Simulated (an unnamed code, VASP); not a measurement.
**Cross-check of SnTe between VASP and the unnamed code**

Wanted: the spread between two codes on one cell, functional and k mesh. The cell is taken from a series of runs on this material, whose earlier steps may have relaxed or scaled it; both programs get it as it stands.

Program: the unnamed code. Level of theory: plane waves, with VASP 6.6.1 beside it; zone-centre phonons at PBEsol. Results are calculated unless marked as measured.

## Step 1: Set-up

The structure is hexagonal, space group P-6m2 (No. 187). Conventional cell: a = 4.145 Å, b = 4.145 Å, c = 4.131 Å, α = 90.00°, β = 90.00°, γ = 120.00°. Nearest to Sn lie 6 Te at 3.16 Å. Nearest to Te lie 6 Sn at 3.16 Å. Farther neighbours and most contacts between anions are not listed.

## Step 2: unnamed code: zone-centre phonons, PBEsol

The unnamed code runs on its PAW soft_1 files.

Second derivatives magnify differences that forces hide, and they need a tight electronic threshold.

The input, input.yaml:

```yaml
crystal:
  lattice:
    - [4.1314946846, 0.0, 0.0]
    - [0.0, 2.0727956388, 3.5892240312]
    - [0.0, -2.0727956388, 3.5892240312]
  atoms:
    - { symbol: Sn, position: [0.0, 0.0416780021, 0.0416780021] }
    - { symbol: Te, position: [0.5, 0.7083219979, 0.7083219979] }
kpoints:
  mp_grid: { grid: [10, 12, 12] }
hamiltonian:
  xc: pbesol
  pseudopotentials: { kind: paw, paw: { folder: soft_1 }, xc_functional: pbe }
scf:
  occupations: { method: methfessel_paxton, width: 0.2 }
output:
  eigenvalues: true
phonons:
  method: dfpt
```

The run is started by

```console
dft run input.yaml --threads 4 --pin off --max-ram 10240MiB --backend cpu --events-out ev --progress --plain --runs-dir out
```

Numbers of over 12 decimals in the logs are rounded to 6 here.

The program printed:

```text
zone centre: on kpoints.mp_grid the ground state, and the responses unless they are solved on pairs of k-points, stand on 258 of the mesh's 1440 k-points, reduced under 4 symmetry operations, with k and −k counted as one. Each operation leaves every solved displacement unchanged or reverses it
Engine: dft, x86_64-unknown-linux-gnu
Pseudopotentials: kind: paw
Pseudopotential: Sn, paw, valence charge 14, recommended cutoff 420 eV (normal), soft_1/Sn.paw
Pseudopotential: Te, paw, valence charge 16, recommended cutoff 420 eV (normal), soft_1/Te.paw
Functional definition: PBEsol
  exchange = pbesol_x
  correlation = pbesol_c
Crystal: 2 atoms, lattice volume = 61.474 Å³
Basis set: ecut = 420 eV, 1177 PW (Γ), exchange–correlation on 60×60×60 points (8 copies of the dense FFT grid, shifted against one another)
Bands: 19, of which v1, the nominal top of the filled ones, is band 15 counted from 1 (14 counted from 0)
Symmetry: 4 space group operations
k-points: 258 of 1440 (time reversal used)
Non-local potential: Sn, projectors of the file, l = 0: 2, l = 1: 2, l = 2: 2, l = 3: 1
Non-local potential: Te, projectors of the file, l = 0: 2, l = 1: 2, l = 2: 2, l = 3: 1
PAW form: soft (Blöchl's): semilocal exchange-correlation on the pseudo side does not see the compensation charge
PAW frozen core: Sn, regenerated for the run's functional, and the local potential with it (the file was generated under x = pbe(κ = 0.804, μ = 0.219515), c = pbe(β = 0.066725))
PAW frozen core: Te, regenerated for the run's functional, and the local potential with it (the file was generated under x = pbe(κ = 0.804, μ = 0.219515), c = pbe(β = 0.066725))
PAW one-centre angular grid: Sn, 590 points (default); XC on 64 Gauss nodes
PAW one-centre angular grid: Te, 590 points (default); XC on 64 Gauss nodes
Initial density: superposition of atomic densities (chi_scale 0.1, normalization cell, long waves kept (reshape's long-wave potential 0.00 eV rms))
Initial wavefunctions: pseudopotential atomic-orbital guess
Functional: x = pbesol(κ = 0.804, μ = 0.123457), c = pbesol(β = 0.046)
SCF iter   1: F=—  HF=-12851.778042 eV  |F-HF|=—  |Δ(HF+E_count)|=         —  Δρ=1.08e-2  dr2=8.91e-2  ethr=3.10e-3  ⟨swp⟩=6.4  Hψ=26065  notcnv=0
preconditioner: auto → Kerker (q_TF=auto, 2.421 Å⁻¹)  [metal: Δε(μ)=0.072 eV  Ē_g=8.688 eV  σ=0.200 eV  W_gap=0.30  n_scr=20 (ndim 8)  ℏωp=15.0 eV  f_vac=0.000  D(μ)=0.78/eV (n_scr^D=0)]
SCF iter   2: F=—  HF=-12851.767896 eV  |F-HF|=—  |Δ(HF+E_count)|=   1.01e-2  S|Δr|=    0.00e0  Δρ=7.26e-3  dr2=4.45e-2  ethr=2.97e-4  ⟨swp⟩=1.0  Hψ=6967  notcnv=0
SCF iter   3: F=—  HF=-12851.759220 eV  |F-HF|=—  |Δ(HF+E_count)|=   8.68e-3  S|Δr|=    0.00e0  Δρ=1.18e-3  dr2=1.65e-3  ethr=1.48e-4  ⟨swp⟩=2.3  Hψ=8695  notcnv=0
SCF iter   4: F=—  HF=-12851.759441 eV  |F-HF|=—  |Δ(HF+E_count)|=   2.21e-4  S|Δr|=    0.00e0  Δρ=6.10e-4  dr2=3.04e-4  ethr=5.50e-6  ⟨swp⟩=2.0  Hψ=8768  notcnv=0
SCF iter   5: F=—  HF=-12851.759369 eV  |F-HF|=—  |Δ(HF+E_count)|=   7.15e-5  S|Δr|=    0.00e0  Δρ=2.78e-4  dr2=8.63e-5  ethr=1.01e-6  ⟨swp⟩=2.0  Hψ=8777  notcnv=0
SCF iter   6: F=—  HF=-12851.759373 eV  |F-HF|=—  |Δ(HF+E_count)|=   3.34e-6  S|Δr|=    0.00e0  Δρ=1.13e-4  dr2=1.29e-5  ethr=2.88e-7  ⟨swp⟩=2.4  Hψ=6752  notcnv=0
SCF iter   7: F=—  HF=-12851.759372 eV  |F-HF|=—  |Δ(HF+E_count)|=   1.25e-6  S|Δr|=    0.00e0  Δρ=3.12e-5  dr2=8.26e-7  ethr=4.29e-8  ⟨swp⟩=3.0  Hψ=8793  notcnv=0
SCF iter   8: F=—  HF=-12851.759371 eV  |F-HF|=—  |Δ(HF+E_count)|=   1.74e-7  S|Δr|=    0.00e0  Δρ=6.19e-6  dr2=2.80e-8  ethr=2.75e-9  ⟨swp⟩=2.0  Hψ=7509  notcnv=0
SCF iter   9: F=—  HF=-12851.759371 eV  |F-HF|=—  |Δ(HF+E_count)|=   1.47e-8  S|Δr|=    0.00e0  Δρ=1.80e-6  dr2=3.37e-9  ethr=9.32e-11  ⟨swp⟩=2.0  Hψ=8823  notcnv=0
SCF iter  10: F=—  HF=-12851.759371 eV  |F-HF|=—  |Δ(HF+E_count)|=  9.64e-11  S|Δr|=    0.00e0  Δρ=4.09e-7  dr2=1.65e-10  ethr=1.12e-11  ⟨swp⟩=3.0  Hψ=8942  notcnv=0
SCF iter  11: F=—  HF=-12851.759371 eV  |F-HF|=—  |Δ(HF+E_count)|=  4.00e-11  S|Δr|=    0.00e0  Δρ=1.35e-7  dr2=2.01e-11  ethr=1.00e-12  ⟨swp⟩=1.3  Hψ=4981  notcnv=0
SCF iter  12: F=-12851.759371 eV  HF=-12851.759371 eV  |F-HF|=3.64e-12  |Δ(HF+E_count)|=  3.64e-12  S|Δr|=    0.00e0  Δρ=2.56e-8  dr2=6.92e-13  ethr=1.00e-12  ⟨swp⟩=7.2  Hψ=26337  notcnv=0
SCF 1 converged in 12 iterations: F = -12851.759371 eV  dr2 = 6.92e-13
  greatest PAW one-centre occupation: 0.998 electrons in one spin orbital (limit 2), on the Te atom at site 1 (counted from 0), in its partial waves of l = 2
DFPT response loops at Γ: preconditioner auto → Kerker (q_TF=auto, 2.421 Å⁻¹) (partly filled bands, converged f_vac=0.000); β = 1.00, the filter's whole step (`scf.mixing.beta` (0.50) is not read by the response loops under this deck's `scf.mixing.preconditioner`; to damp them name `kerker` or `kerker_dos`, under which they read `scf.mixing.beta`, and type it under 1.00, their step now; both keys bind the ground state too); Broyden in place of MSR1
SCF converged after 12 iterations
Stability not checked: this state was not tested for a lower state beside it, because cold or Methfessel-Paxton smearing, or corrected tetrahedra, fill the levels in a way that the test cannot read (fill_not_monotonic; see scf.lower_state_search)
Free energy (F): -12851.759371 eV
Harris-Foulkes:  -12851.759371 eV  (|F-HF|=3.64e-12)
Internal energy: -12851.758762 eV  (E = F + TS)
E sigma→0 (E₀):  -12851.759219 eV
Entropy (-TS):   -0.000609 eV (-0.304 meV/atom)
Fermi energy:    9.457049 eV
--- Per-component energies (eV) ---
  E_band       = -348.849315
  E_kinetic    = 339.521474
  E_local      = -2659.452955  (includes V_loc(G=0)·N_el)
  E_nonlocal   = 215.222873
  E_hartree    = 1327.894836
  E_xc         = -246.499476
  E_vxc        = -182.492858  (∫ρ·V_xc dr)
  E_paw        = -8887.985035  (= ΣΔE_a)
  E_vpaw       = -717.437909  (= ΣTr[D̂ρ^β])
  E_aug_tail   = 0.000381  (compensation charges beyond the density's cutoff)
  E_ewald      = -2941.120511
  E_core_change = 0.659651  (= ΣΔE_core)
  E_smearing   = -0.000609  (= −TS)
  E_closure    = 0.000000  (closes the sum)
  Σ components = -12851.759371   (vs F -12851.759371, Δ=0.00e0)
--- Band table (eV; the first three rows and the last of 258) ---
  k-point 0: bands = [... 11 lower, 4.6232, 6.5799, 8.1973, 8.1991, 12.1024, 12.1041, 12.9216, 15.3934]
  k-point 1: bands = [... 11 lower, 4.4539, 6.6514, 8.0571, 8.1011, 11.8476, 12.3252, 13.2224, 15.0464]
  k-point 2: bands = [... 11 lower, 3.9728, 6.8612, 7.7280, 7.9299, 11.3856, 12.8652, 13.9609, 14.2362]
  k-point 257: bands = [... 11 lower, 2.7648, 4.7581, 5.0154, 8.2528, 10.4281, 11.7499, 11.8395, 18.7594]
--- Phonons (Γ-DFPT): 6 representative perturbations + reference, on 258 of 1440 k-points (Σ response iterations 18) ---
  k mesh reduced under 4 symmetry operations, with k and −k counted as one. Each operation leaves every solved displacement unchanged or reverses it
  ASR residual: 4.823e-5 → 0.000e0 eV/Å²; symmetrization residual: 2.547e-5 eV/Å²
  ASR residual per site (eV/Å²): 4.82e-5 2.71e-5
  Γ frequencies (cm⁻¹): -45.59 0.00 0.00 0.00 96.43 96.44
  non-analytic LO–TO correction: not included (Born effective charges unavailable; polar crystals: no LO–TO splitting at Γ)
```

Elapsed: 23 s, on 4 threads of Intel Xeon 6975P-C (Granite Rapids), shared host; peak memory 1.1 GiB.

(Continued in part 2 of 2.)

[Lines on the potential files, build, host, timing and source positions are cut from VASP's logs without a mark.]

[Logs are printed without paths, hosts, clocks, repeated set-up lines and the standing remarks that a program may print on its own settings, such as how far it seeks lower states.]

[Hosts, paths, dates, database ids (printed as entryN), source tags and the programs' standing remarks are cut or masked in the printed files.]
